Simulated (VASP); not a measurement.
# BaTl2 (P6_3/mmc) in VASP: single point with r2SCAN

Aim: the single point of BaTl2 with r2SCAN.

All numbers are computed with VASP 6.6.1; they aren't measurements. Logs are shortened: lines on timing, memory, paths and dates and some standing lists are left out, and cuts for length are marked.

## 1. The cell of the first run

It takes space group P6_3/mmc (No. 194, hexagonal). The conventional cell has a = 5.256 Å, b = 5.256 Å, c = 8.417 Å, α = 90.00°, β = 90.00°, γ = 120.00°. Ba (site symmetry -6m2) has 12 Tl at 3.49 to 3.93 Å and 2 Ba at 4.21 Å within 4.6 Å. Within 4.1 Å of Tl (site symmetry 3m) lie 4 Tl at 3.13 to 3.44 Å and 6 Ba at 3.49 to 3.93 Å.

## 2. Single point, r2SCAN (33.57 Å³/atom)

The input, POSCAR:

```
BaTl2
1.0
    5.2564584641      0.0000000000      0.0000000000
   -2.6282292320      4.5522265638      0.0000000000
    0.0000000000      0.0000000000      8.4167377566
Ba Tl
2 4
Direct
    0.0000000000      0.0000000000      0.2500000000
    0.0000000000      0.0000000000      0.7500000000
    0.3333333333      0.6666666667      0.4542353236
    0.6666666667      0.3333333333      0.9542353236
    0.6666666667      0.3333333333      0.5457646764
    0.3333333333      0.6666666667      0.0457646764
```

The input, INCAR.step1:

```
PREC     = Accurate       # precision mode
ENCUT    = 520            # plane-wave cutoff, eV
ISMEAR   = 0              # smearing method
SIGMA    = 0.1            # smearing width, eV
LREAL    = F              # projectors in reciprocal space
LASPH    = T              # aspherical terms in the spheres
NELM     = 100            # most SCF steps
NBANDS   = 45             # bands
GGA      = PE             # functional
ALGO     = Normal         # electronic algorithm
EDIFF    = 1E-4           # SCF threshold, eV
LWAVE    = T              # write WAVECAR
LCHARG   = F              # write CHGCAR
```

The input, INCAR.step2:

```
PREC     = Accurate       # precision mode
ENCUT    = 520            # plane-wave cutoff, eV
EDIFF    = 1E-7           # SCF threshold, eV
ISMEAR   = 0              # smearing method
SIGMA    = 0.1            # smearing width, eV
LREAL    = F              # projectors in reciprocal space
LASPH    = T              # aspherical terms in the spheres
NELM     = 100            # most SCF steps
ALGO     = Normal         # electronic algorithm
ISIF     = 2              # what is computed and relaxed
LWAVE    = F              # write WAVECAR
LCHARG   = T              # write CHGCAR
METAGGA  = R2SCAN         # meta-GGA
LMIXTAU  = T            
LELF     = T              # ELF
LVHAR    = T            
NBANDS   = 45             # bands
ISTART   = 1
```

The input, KPOINTS:

```
regular mesh
0
Gamma
  9 9 4
```

Potentials or basis: VASP PAW PBE potentials, release 64 (Ba_sv, Tl_d).

The run is started by

```sh
> cat potpaw_PBE.64/Ba_sv/POTCAR potpaw_PBE.64/Tl_d/POTCAR > POTCAR
> cp INCAR.step1 INCAR
> mpirun -np 1 vasp_std > vasp.out
> cp INCAR.step2 INCAR
> mpirun -np 1 vasp_std > vasp.out
```

OUTCAR:

```text
PREC = Accurate
   ENCUT = 520
   EDIFF = 1E-7
   ISMEAR = 0
   LREAL = F
   LASPH = T
   NELM = 100
   ISIF = 2
   METAGGA = R2SCAN
   ISTART = 1

 ion  position               nearest neighbor table
   1  0.000  0.000  0.250-   3 3.49   6 3.49   3 3.49   6 3.49   3 3.49   6 3.49   5 3.93   4 3.93
                             4 3.93   5 3.93   4 3.93   5 3.93   2 4.21   2 4.21
   2  0.000  0.000  0.750-   4 3.49   5 3.49   4 3.49   5 3.49   4 3.49   5 3.49   3 3.93   6 3.93
                             3 3.93   6 3.93   3 3.93   6 3.93   1 4.21   1 4.21
   3  0.333  0.667  0.454-   5 3.13   5 3.13   5 3.13   6 3.44   1 3.49   1 3.49   1 3.49   2 3.93
                             2 3.93   2 3.93
   4  0.667  0.333  0.954-   6 3.13   6 3.13   6 3.13   5 3.44   2 3.49   2 3.49   2 3.49   1 3.93
                             1 3.93   1 3.93
   5  0.667  0.333  0.546-   3 3.13   3 3.13   3 3.13   4 3.44   2 3.49   2 3.49   2 3.49   1 3.93
                             1 3.93   1 3.93
   6  0.333  0.667  0.046-   4 3.13   4 3.13   4 3.13   3 3.44   1 3.49   1 3.49   1 3.49   2 3.93
                             2 3.93   2 3.93

  LATTYP: Found a hexagonal cell.
 ALAT       =     5.2564584641
 C/A-ratio  =     1.6012183515

  Lattice vectors:

 A1 = (   5.2564584641,   0.0000000000,   0.0000000000)
 A2 = (  -2.6282292320,   4.5522265638,   0.0000000000)
 A3 = (   0.0000000000,   0.0000000000,   8.4167377566)

Analysis of symmetry for initial positions (statically):
=====================================================================
 Subroutine PRICEL returns:
 Original cell was already a primitive cell.

 Routine SETGRP: Setting up the symmetry group for a
 hexagonal supercell.

 Subroutine GETGRP returns: Found 24 space group operations
 (whereof 12 operations were pure point group operations)
 out of a pool of 24 trial point group operations.

The static configuration has the point symmetry D_3d.
 The point group associated with its full space group is D_6h.

Analysis of symmetry for dynamics (positions and initial velocities):
=====================================================================
 Subroutine PRICEL returns:
 Original cell was already a primitive cell.

 Routine SETGRP: Setting up the symmetry group for a
 hexagonal supercell.

 Subroutine GETGRP returns: Found 24 space group operations
 (whereof 12 operations were pure point group operations)
 out of a pool of 24 trial point group operations.

The dynamic configuration has the point symmetry D_3d.
 The point group associated with its full space group is D_6h.

 Subroutine INISYM returns: Found 24 space group operations
 (whereof 12 operations are pure point group operations),
 and found     1 'primitive' translations

[... 107 lines left out ...]
   NFREE  =      0    steps in history (QN), initial steepest desc. (CG)
   ISIF   =      2    stress and relaxation
   ISYM   =      2    0-nonsym 1-usesym 2-fastsym
   POTIM  = 0.5000    time-step for ionic-motion
   TEBEG  =    0.0;   TEEND  =   0.0 temperature during run
   PSTRESS=    0.0 pullay stress
   NELECT =      72.0000    total number of electrons
   NUPDOWN=      -1.0000    fix difference up-down
   EMIN   =  10.00;   EMAX   =-10.00  energy-range for DOS
   EFERMI =   0.00;   METHOD = LEGACY
   ISMEAR =     0;   SIGMA  =   0.10  broadening in eV -4-tet -1-fermi 0-gaus
   EFERMI_NEDOS =   21; number of points for ismear=-14 and -15
   IALGO  =     38    algorithm
   IMIX   =      4    mixing-type and parameters
     AMIX     =   0.40;   BMIX     =  1.00
     AMIX_MAG =   1.60;   BMIX_MAG =  1.00
  volume/ion in A,a.u.               =      33.57       226.52
  Fermi-wavevector in a.u.,A,eV,Ry     =   1.161891  2.195655 18.367736  1.349991
  Thomas-Fermi vector in A             =   2.298458
   LORBIT       =      0    0 simple, 1 ext, 2 COOP (PROOUT), +10 PAW based schemes
   METAGGA = R2SCAN    functional components
   LHFCALC =     F    Hartree Fock is set to
   AEXX    =    0.0000 exact exchange contribution
   IVDW    =     0    specifies the selected vdW correction
   LEPSILON=     F    determine dielectric tensor
   LRPA    =     F    only Hartree local field effects (RPA)
 non-spin polarized calculation
 Gauss-broadening in eV      SIGMA  =   0.10
  energy-cutoff  :      520.00
  volume of cell :      201.40
 maximum number of plane-waves:      5445
 NGX is ok and might be reduce to    40
   NGX = 19   NGY = 19   NGZ = 31

 number of electron      71.9999996 magnetization

 Free energy of the ion-electron system (eV)
  ---------------------------------------------------
  ext. energy  EPLUGINS =         0.00000000
  ---------------------------------------------------
  free energy    TOTEN  =      -268.52842515 eV

  energy without entropy =     -268.52402893  energy(sigma->0) =     -268.52622704

 E-fermi :   5.0221     XC(G=0): -10.0655

 val. band max:        4.9512028552   @ k =   0.1111   0.0000   0.0000
 cond. band min:       5.0630938224   @ k =   0.1111   0.0000   0.2500
 fundamental gap:      0.1118909672
 Fermi energy:         5.0220859867

 k-point     1 :       0.0000    0.0000    0.0000
  band No.  band energies     occupation
      1     -24.3661      2.00000
      2     -24.3339      2.00000
      3      -9.6164      2.00000
      4      -9.2608      2.00000
      5      -9.2608      2.00000
      6      -9.2000      2.00000
[... 1141 lines left out ...]
     44       8.3144      0.00000
     45       9.7081      0.00000

 [... further k-points ...]
[... 5 lines left out ...]
  --------------------------------------------------------------------------------------
  -------------------------------------------------------------------------------------
  Total        1.5122218      1.5122218      1.5634505      0.0000000      0.0000000      0.0000000
  in kB       12.0299877     12.0299877     12.4375210      0.0000000      0.0000000      0.0000000
  external PRESSURE =      12.1658321 kB  Pullay stress =       0.0000000 kB

 VOLUME and BASIS-vectors are now :
 -----------------------------------------------------------------------------
  energy-cutoff  :      520.00
  volume of cell :      201.40
      direct lattice vectors                 reciprocal lattice vectors
     5.256458464  0.000000000  0.000000000     0.190242158  0.109836361  0.000000000
    -2.628229232  4.552226564  0.000000000     0.000000000  0.219672722  0.000000000
     0.000000000  0.000000000  8.416737757     0.000000000  0.000000000  0.118810878

 POSITION                                       TOTAL-FORCE (eV/Angst)
 -----------------------------------------------------------------------------------
      0.00000      0.00000      2.10418        -0.000000      0.000000      0.000000
      0.00000      0.00000      6.31255         0.000000      0.000000      0.000000
     -0.00000      3.03482      3.82318        -0.000000      0.000000      0.024741
      2.62823      1.51741      8.03155         0.000000     -0.000000      0.024741
      2.62823      1.51741      4.59356        -0.000000      0.000000     -0.024741
     -0.00000      3.03482      0.38519        -0.000000      0.000000     -0.024741
 -----------------------------------------------------------------------------------
    total drift:                                0.000000     -0.000000      0.000000

  FREE ENERGIE OF THE ION-ELECTRON SYSTEM (eV)
  ---------------------------------------------------
  free  energy   TOTEN  =      -268.5284251522 eV

  energy  without entropy=     -268.5240289253  energy(sigma->0) =     -268.52622704
```

OUTCAR.step1:

```text
PREC = Accurate
   ENCUT = 520
   ISMEAR = 0
   LREAL = F
[... 1398 lines left out ...]
     -0.00000      3.03482      3.82318         0.000000     -0.000000      0.044919
      2.62823      1.51741      8.03155        -0.000000      0.000000      0.044919
      2.62823      1.51741      4.59356        -0.000000      0.000000     -0.044919
     -0.00000      3.03482      0.38519         0.000000     -0.000000     -0.044919
 -----------------------------------------------------------------------------------
    total drift:                                0.000000     -0.000000      0.000000

  FREE ENERGIE OF THE ION-ELECTRON SYSTEM (eV)
  ---------------------------------------------------
  free  energy   TOTEN  =       -14.9314233807 eV

  energy  without entropy=      -14.9243419724  energy(sigma->0) =      -14.92788268
```

OSZICAR.step1:

```text
N       E                     dE             d eps       ncg     rms          rms(c)
DAV:   1     0.466387262979E+03    0.46639E+03   -0.36244E+04  3248   0.146E+03
DAV:   2     0.861296795924E+01   -0.45777E+03   -0.44931E+03  3838   0.324E+02
DAV:   3    -0.145411492364E+02   -0.23154E+02   -0.22878E+02  3887   0.613E+01
DAV:   4    -0.152538409227E+02   -0.71269E+00   -0.71157E+00  4790   0.818E+00
DAV:   5    -0.152646181378E+02   -0.10777E-01   -0.10776E-01  3824   0.900E-01    0.611E+00
DAV:   6    -0.149662927912E+02    0.29833E+00   -0.71868E-01  3774   0.417E+00    0.370E+00
DAV:   7    -0.149314114047E+02    0.34881E-01   -0.21146E-01  3716   0.237E+00    0.159E+00
DAV:   8    -0.149312095316E+02    0.20187E-03   -0.31269E-02  3757   0.915E-01    0.190E-01
DAV:   9    -0.149311999599E+02    0.95716E-05   -0.13441E-03  3873   0.174E-01    0.664E-02
DAV:  10    -0.149314059892E+02   -0.20603E-03   -0.25084E-04  2912   0.766E-02    0.136E-02
DAV:  11    -0.149314233807E+02   -0.17391E-04   -0.28606E-05  2090   0.253E-02
   1 F= -.14931423E+02 E0= -.14927883E+02  d E =-.708141E-02
```

Run time: 16 min. Hardware: 1 thread of Intel Xeon Platinum 8559C (Emerald Rapids), shared host; peak memory 0.51 GiB.

Results:

```yaml
Free_energy: -268.5284 eV
Pressure: 1.2 GPa
Largest_force: 0.025 eV/Å
Band_gap_on_the_k_mesh: zero (bands 36 and 37 overlap by 0.64 eV)
```

Forces on the atoms (eV/Å):
```
Ba   0.000  0.000  0.000
Ba   0.000  0.000  0.000
Tl   0.000  0.000  0.025
Tl   0.000  0.000  0.025
Tl   0.000  0.000 -0.025
Tl   0.000  0.000 -0.025
```

Levels at points of the mesh, in eV from the Fermi level:
```
           k point  band 34  band 35  band 36  band 37  band 38  band 39
(0.00, 0.00, 0.00)    -1.14    -1.14     0.27     0.71     0.71     0.93
(0.00, 0.00, 0.50)    -0.52    -0.52    -0.52    -0.36    -0.36     1.60
```

Caveat: the PAW data sets were made with another functional, which shifts forces and pressure a little; spin-orbit coupling is left out, which moves the levels of the heavy elements.

The gap in the log of VASP goes by the Fermi energy; the results here count the filled bands.